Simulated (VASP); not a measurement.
# CdTe (F-43m) in VASP: single point with HF

Aim: the single point of CdTe with HF.

Program: VASP 6.6.1. These are calculated values, not measurements. Logs are shortened: lines on timing, memory, paths and dates and some standing lists are left out, and cuts for length are marked.

## (1) The cell of the first run

The structure is cubic, space group F-43m (No. 216). Conventional cell: a = 6.480 Å, b = 6.480 Å, c = 6.480 Å, α = 90.00°, β = 90.00°, γ = 90.00°. Within 3.7 Å of Cd (site symmetry -43m) lie 4 Te at 2.81 Å. Te (site symmetry -43m) has 4 Cd at 2.81 Å within 3.7 Å.

## (2) Single point, HF

POSCAR

```
CdTe
1.0
    0.0000000000      3.2400000000      3.2400000000
    3.2400000000      0.0000000000      3.2400000000
    3.2400000000      3.2400000000      0.0000000000
Cd Te
1 1
Direct
    0.0000000000      0.0000000000      0.0000000000
    0.2500000000      0.2500000000      0.2500000000
```

INCAR.step1

```
ALGO = Normal
EDIFF = 1E-5
ENCUT = 520
GGA = PE
ISIF = 2
ISMEAR = 0
LASPH = T
LREAL = F
LUSENCCL = F
LWAVE = T
NBANDS = 16
NELM = 100
PREC = Accurate
SIGMA = 0.01
```

INCAR.step2

```
AEXX = 1.0
AGGAC = 0.0
ALDAC = 0.0
ALGO = Normal
EDIFF = 1E-6
ENCUT = 520
GGA = PE
ISIF = 2
ISMEAR = 0
ISTART = 1
LASPH = T
LCHARG = T
LELF = T
LHFCALC = T
LREAL = F
LUSENCCL = F
LVHAR = T
LWAVE = F
NBANDS = 16
NELM = 100
PREC = Accurate
PRECFOCK = Normal
SIGMA = 0.01
```

KPOINTS

```
k-points
0
Gamma
  4 4 4
```

Potentials or basis: VASP PAW PBE potentials, release 64 (Cd, Te).

On the command line:

```sh
$ cat potpaw_PBE.64/Cd/POTCAR potpaw_PBE.64/Te/POTCAR > POTCAR
$ cp INCAR.step1 INCAR
$ mpirun -np 1 vasp_std > vasp.out
$ cp INCAR.step2 INCAR
$ mpirun -np 1 vasp_std > vasp.out
```

OUTCAR:

```text
AEXX = 1.0
   EDIFF = 1E-6
   ENCUT = 520
   GGA = PE
   ISIF = 2
   ISMEAR = 0
   ISTART = 1
   LASPH = T
   LHFCALC = T
   LREAL = F
   NELM = 100
   PREC = Accurate
   PRECFOCK = Normal

 ion  position               nearest neighbor table
   1  0.000  0.000  0.000-   2 2.81   2 2.81   2 2.81   2 2.81
   2  0.250  0.250  0.250-   1 2.81   1 2.81   1 2.81   1 2.81

  LATTYP: Found a face centered cubic cell.
 ALAT       =     6.4800000000

  Lattice vectors:

 A1 = (   0.0000000000,   3.2400000000,   3.2400000000)
 A2 = (   3.2400000000,   0.0000000000,   3.2400000000)
 A3 = (   3.2400000000,   3.2400000000,   0.0000000000)

Analysis of symmetry for initial positions (statically):
=====================================================================
 Subroutine PRICEL returns:
 Original cell was already a primitive cell.

 Routine SETGRP: Setting up the symmetry group for a
 face centered cubic supercell.

 Subroutine GETGRP returns: Found 24 space group operations
 (whereof 24 operations were pure point group operations)
 out of a pool of 48 trial point group operations.

The static configuration has the point symmetry T_d .

Analysis of symmetry for dynamics (positions and initial velocities):
=====================================================================
 Subroutine PRICEL returns:
 Original cell was already a primitive cell.

 Routine SETGRP: Setting up the symmetry group for a
 face centered cubic supercell.

 Subroutine GETGRP returns: Found 24 space group operations
 (whereof 24 operations were pure point group operations)
 out of a pool of 48 trial point group operations.

The dynamic configuration has the point symmetry T_d .

 Subroutine INISYM returns: Found 24 space group operations
 (whereof 24 operations are pure point group operations),
 and found     1 'primitive' translations

----------------------------------------------------------------------------------------

                                     Primitive cell

  volume of cell :      68.0244

  direct lattice vectors                    reciprocal lattice vectors
     0.000000000  3.240000000  3.240000000    -0.154320988  0.154320988  0.154320988
     3.240000000  0.000000000  3.240000000     0.154320988 -0.154320988  0.154320988
     3.240000000  3.240000000  0.000000000     0.154320988  0.154320988 -0.154320988

  length of vectors
     4.582051942  4.582051942  4.582051942     0.267291791  0.267291791  0.267291791

  position of ions in fractional coordinates (direct lattice)
     0.000000000  0.000000000  0.000000000
     0.250000000  0.250000000  0.250000000

  ion indices of the primitive-cell ions
   primitive index   ion index
                 1           1
                 2           2

----------------------------------------------------------------------------------------

 KPOINTS: k-points

Automatic generation of k-mesh.
 Grid dimensions read from file:
 generate k-points for:    4    4    4

 Generating k-lattice:

  Cartesian coordinates                     Fractional coordinates (reciprocal lattice)
    -0.038580247  0.038580247  0.038580247     0.250000000  0.000000000  0.000000000
     0.038580247 -0.038580247  0.038580247     0.000000000  0.250000000  0.000000000
     0.038580247  0.038580247 -0.038580247     0.000000000  0.000000000  0.250000000

  Length of vectors
     0.066822948  0.066822948  0.066822948

  Shift w.r.t. Gamma in fractional coordinates (k-lattice)
     0.000000000  0.000000000  0.000000000

 Subroutine IBZKPT returns following result:
 ===========================================

 Found      8 irreducible k-points:

 Following reciprocal coordinates:
            Coordinates               Weight
  0.000000  0.000000  0.000000      1.000000
  0.250000  0.000000  0.000000      8.000000
  0.500000  0.000000  0.000000      4.000000
  0.250000  0.250000  0.000000      6.000000
  0.500000  0.250000  0.000000     24.000000
 -0.250000  0.250000  0.000000     12.000000
  0.500000  0.500000  0.000000      3.000000
 -0.250000  0.500000  0.250000      6.000000
   k-points           NKPTS =      8   k-points in BZ     NKDIM =     64   number of bands    NBANDS=     16
   number of dos      NEDOS =    301   number of ions     NIONS =      2
   total plane-waves  NPLWV =  46656
   dimension x,y,z NGX =    36 NGY =   36 NGZ =   36
   dimension x,y,z NGXF=    72 NGYF=   72 NGZF=   72
   ions per type =               1   1
   NGX,Y,Z   is equivalent  to a cutoff of  13.06, 13.06, 13.06 a.u.
   NGXF,Y,Z  is equivalent  to a cutoff of  26.12, 26.12, 26.12 a.u.
 SYSTEM =  unknown system
   PREC   = accura    normal or accurate (medium, high low for compatibility)
   ISTART =      1    job   : 0-new  1-cont  2-samecut
   ICHARG =      0    charge: 1-file 2-atom 10-const
   ISPIN  =      1    spin polarized calculation?
   LNONCOLLINEAR =      F non collinear calculations
   LSORBIT =      F    spin-orbit coupling
   LASPH  =      T    aspherical Exc in radial PAW
   ENCUT  =  520.0 eV  38.22 Ry    6.18 a.u.   8.52  8.52  8.52*2*pi/ulx,y,z
   NELM   =    100;   NELMIN=  2; NELMDL=  0     # of ELM steps
   EDIFF  = 0.1E-05   stopping-criterion for ELM
   LREAL  =      F    real-space projection
   EDIFFG = 0.1E-04   stopping-criterion for IOM
   NSW    =      0    number of steps for IOM
   IBRION =     -1    ionic relax: 0-MD 1-quasi-New 2-CG
   NFREE  =      0    steps in history (QN), initial steepest desc. (CG)
   ISIF   =      2    stress and relaxation
   ISYM   =      3    0-nonsym 1-usesym 2-fastsym
   POTIM  = 0.5000    time-step for ionic-motion
   TEBEG  =    0.0;   TEEND  =   0.0 temperature during run
   PSTRESS=    0.0 pullay stress
   NELECT =      18.0000    total number of electrons
   NUPDOWN=      -1.0000    fix difference up-down
   EMIN   =  10.00;   EMAX   =-10.00  energy-range for DOS
   EFERMI =   0.00;   METHOD = LEGACY
   ISMEAR =     0;   SIGMA  =   0.01  broadening in eV -4-tet -1-fermi 0-gaus
   EFERMI_NEDOS =   21; number of points for ismear=-14 and -15
   IALGO  =     38    algorithm
   IMIX   =      1    mixing-type and parameters
     AMIX     =   0.40;   BMIX     =  1.00
     AMIX_MAG =   1.60;   BMIX_MAG =  1.00
  volume/ion in A,a.u.               =      34.01       229.53
  Fermi-wavevector in a.u.,A,eV,Ry     =   1.051019  1.986138 15.029559  1.104641
  Thomas-Fermi vector in A             =   2.186046
   LORBIT       =      0    0 simple, 1 ext, 2 COOP (PROOUT), +10 PAW based schemes
   GGA     = PE    functional components
   LHFCALC =     T    Hartree Fock is set to
   PRECFOCK=normal    Normal, Fast or Accurate (Low or Medium for compatibility)
   ENCUT4O =  -1.0   cutoff for four orbital integrals eV
   NKREDX  =     1    reduce k-point grid by
   NKREDY  =     1    reduce k-point grid by
   NKREDZ  =     1    reduce k-point grid by
   AEXX    =    1.0000 exact exchange contribution
   HFSCREEN=    0.0000 screening length (either q_TF or 0.3 A-1)
   HFSCREENC=   0.0000 screening length for correlation (either q_TF or 0.3 A-1)
   ENCUTFOCK=  -1.0 apply spherical cutoff to Coloumb kernel
   IVDW    =     0    specifies the selected vdW correction
   LEPSILON=     F    determine dielectric tensor
   LRPA    =     F    only Hartree local field effects (RPA)
 non-spin polarized calculation
 Gauss-broadening in eV      SIGMA  =   0.01
  energy-cutoff  :      520.00
  volume of cell :       68.02
 maximum number of plane-waves:      1850
 NGX is ok and might be reduce to    36
  NGX = 28; NGY = 28; NGZ = 28

 number of electron      17.9999996 magnetization

 Free energy of the ion-electron system (eV)
  ---------------------------------------------------
  ext. energy  EPLUGINS =         0.00000000
  ---------------------------------------------------
  free energy    TOTEN  =       -12.45427803 eV

  energy without entropy =      -12.45427803  energy(sigma->0) =      -12.45427803

 E-fermi :  -0.1697     XC(G=0):   0.0000

 val. band max:       -0.2875161354   @ k =   0.0000   0.0000   0.0000
 cond. band min:       6.4483761051   @ k =   0.0000   0.0000   0.0000
 fundamental gap:      6.7358922405
 Fermi energy:        -0.1696675536

 k-point     1 :       0.0000    0.0000    0.0000
  band No.  band energies     occupation
      1     -14.9099      2.00000
      2     -13.5586      2.00000
      3     -13.5586      2.00000
      4     -13.5586      2.00000
      5     -13.2628      2.00000
      6     -13.2628      2.00000
      7      -0.2875      2.00000
      8      -0.2875      2.00000
      9      -0.2875      2.00000
     10       6.4484      0.00000
     11      11.3240      0.00000
     12      11.3240      0.00000
     13      11.3240      0.00000
     14      14.8961      0.00000
     15      16.5649      0.00000
     16      16.5649      0.00000

 k-point     2 :       0.2500    0.0000    0.0000
  band No.  band energies     occupation
      1     -14.8205      2.00000
      2     -13.5223      2.00000
      3     -13.5223      2.00000
      4     -13.2645      2.00000
      5     -13.2645      2.00000
      6     -13.0805      2.00000
      7      -3.4617      2.00000
      8      -0.7995      2.00000
      9      -0.7995      2.00000
     10       7.9065      0.00000
     11      11.8526      0.00000
     12      11.9563      0.00000
     13      11.9563      0.00000
     14      15.0298      0.00000
     15      15.3832      0.00000
     16      15.3832      0.00000

 k-point     3 :       0.5000    0.0000    0.0000
  band No.  band energies     occupation
      1     -14.7848      2.00000
      2     -13.4914      2.00000
      3     -13.4914      2.00000
      4     -13.2598      2.00000
      5     -13.2598      2.00000
      6     -12.3106      2.00000
      7      -5.8371      2.00000
      8      -1.2477      2.00000
      9      -1.2477      2.00000
     10       7.8434      0.00000
     11      11.8144      0.00000
     12      11.8144      0.00000
     13      13.6227      0.00000
     14      16.2050      0.00000
     15      17.7730      0.00000
     16      18.0080      0.00000

 k-point     4 :       0.2500    0.2500    0.0000
  band No.  band energies     occupation
      1     -14.7988      2.00000
      2     -13.4818      2.00000
      3     -13.4818      2.00000
      4     -13.3130      2.00000
      5     -13.2514      2.00000
      6     -12.9364      2.00000
      7      -3.2954      2.00000
      8      -1.6075      2.00000
      9      -1.6075      2.00000
     10       8.9535      0.00000
     11       9.5542      0.00000
     12      12.9502      0.00000
     13      13.6372      0.00000
     14      13.6372      0.00000
     15      17.2592      0.00000
     16      18.0681      0.00000

 k-point     5 :       0.5000    0.2500    0.0000
  band No.  band energies     occupation
      1     -14.7703      2.00000
      2     -13.4532      2.00000
      3     -13.4433      2.00000
      4     -13.2994      2.00000
      5     -13.2526      2.00000
      6     -12.1556      2.00000
      7      -5.2781      2.00000
      8      -2.8000      2.00000
      9      -1.9998      2.00000
     10       9.0523      0.00000
     11      11.1124      0.00000
     12      12.3996      0.00000
     13      13.8110      0.00000
     14      16.1516      0.00000
     15      17.3306      0.00000
     16      18.2287      0.00000

 k-point     6 :      -0.2500    0.2500    0.0000
  band No.  band energies     occupation
      1     -14.7782      2.00000
      2     -13.4796      2.00000
      3     -13.4694      2.00000
      4     -13.2716      2.00000
      5     -13.2695      2.00000
      6     -12.4088      2.00000
      7      -4.7704      2.00000
      8      -2.8954      2.00000
      9      -1.2686      2.00000
     10       9.4321      0.00000
     11      11.5682      0.00000
     12      12.0661      0.00000
     13      12.8603      0.00000
     14      14.8469      0.00000
     15      16.5362      0.00000
     16      17.9478      0.00000

 k-point     7 :       0.5000    0.5000    0.0000
  band No.  band energies     occupation
      1     -14.7635      2.00000
      2     -13.3983      2.00000
      3     -13.3983      2.00000
      4     -13.3472      2.00000
      5     -13.2397      2.00000
      6     -11.9417      2.00000
      7      -5.6062      2.00000
      8      -2.6406      2.00000
      9      -2.6406      2.00000
     10       8.1932      0.00000
     11       9.0454      0.00000
     12      15.7290      0.00000
     13      16.5360      0.00000
     14      17.2055      0.00000
     15      17.2055      0.00000
     16      18.4548      0.00000

 k-point     8 :      -0.2500    0.5000    0.2500
  band No.  band energies     occupation
      1     -14.7637      2.00000
      2     -13.4350      2.00000
      3     -13.4201      2.00000
      4     -13.2950      2.00000
      5     -13.2642      2.00000
      6     -11.8672      2.00000
      7      -5.3162      2.00000
      8      -3.2690      2.00000
      9      -2.9435      2.00000
     10      10.7164      0.00000
     11      11.4992      0.00000
     12      11.6068      0.00000
     13      12.8060      0.00000
     14      16.9621      0.00000
     15      17.7114      0.00000
     16      18.9822      0.00000

------------------------ aborting loop because EDIFF is reached ----------------------------------------

  FORCE on cell =-STRESS in cart. coord.  units (eV):
  Direction    XX          YY          ZZ          XY          YZ          ZX
  --------------------------------------------------------------------------------------
  -------------------------------------------------------------------------------------
  Total        1.7574546      1.7574546      1.7574546      0.0000000      0.0000000     -0.0000000
  in kB       41.3932642     41.3932642     41.3932642      0.0000000      0.0000000     -0.0000000
  external PRESSURE =      41.3932642 kB  Pullay stress =       0.0000000 kB

 VOLUME and BASIS-vectors are now :
 -----------------------------------------------------------------------------
  energy-cutoff  :      520.00
  volume of cell :       68.02
      direct lattice vectors                 reciprocal lattice vectors
     0.000000000  3.240000000  3.240000000    -0.154320988  0.154320988  0.154320988
     3.240000000  0.000000000  3.240000000     0.154320988 -0.154320988  0.154320988
     3.240000000  3.240000000  0.000000000     0.154320988  0.154320988 -0.154320988

 POSITION                                       TOTAL-FORCE (eV/Angst)
 -----------------------------------------------------------------------------------
      0.00000      0.00000      0.00000        -0.000000     -0.000000     -0.000000
      1.62000      1.62000      1.62000         0.000000      0.000000      0.000000
 -----------------------------------------------------------------------------------
    total drift:                               -0.000002     -0.000020     -0.000007

  FREE ENERGIE OF THE ION-ELECTRON SYSTEM (eV)
  ---------------------------------------------------
  free  energy   TOTEN  =       -12.4542780307 eV

  energy  without entropy=      -12.4542780307  energy(sigma->0) =      -12.45427803
```

It took 3.7 min on 1 × NVIDIA H100 80GB with 1 thread of AMD EPYC 7R13 (Zen 3), shared host; peak memory 1.3 GiB.

What came out:

- Free energy: -12.4543 eV
- Pressure: 4.1 GPa
- Band gap on the k mesh: 6.74 eV, direct

Caveat: the PAW data sets were made with another functional, which shifts forces and pressure a little; spin-orbit coupling is left out, which moves the levels of the heavy elements.
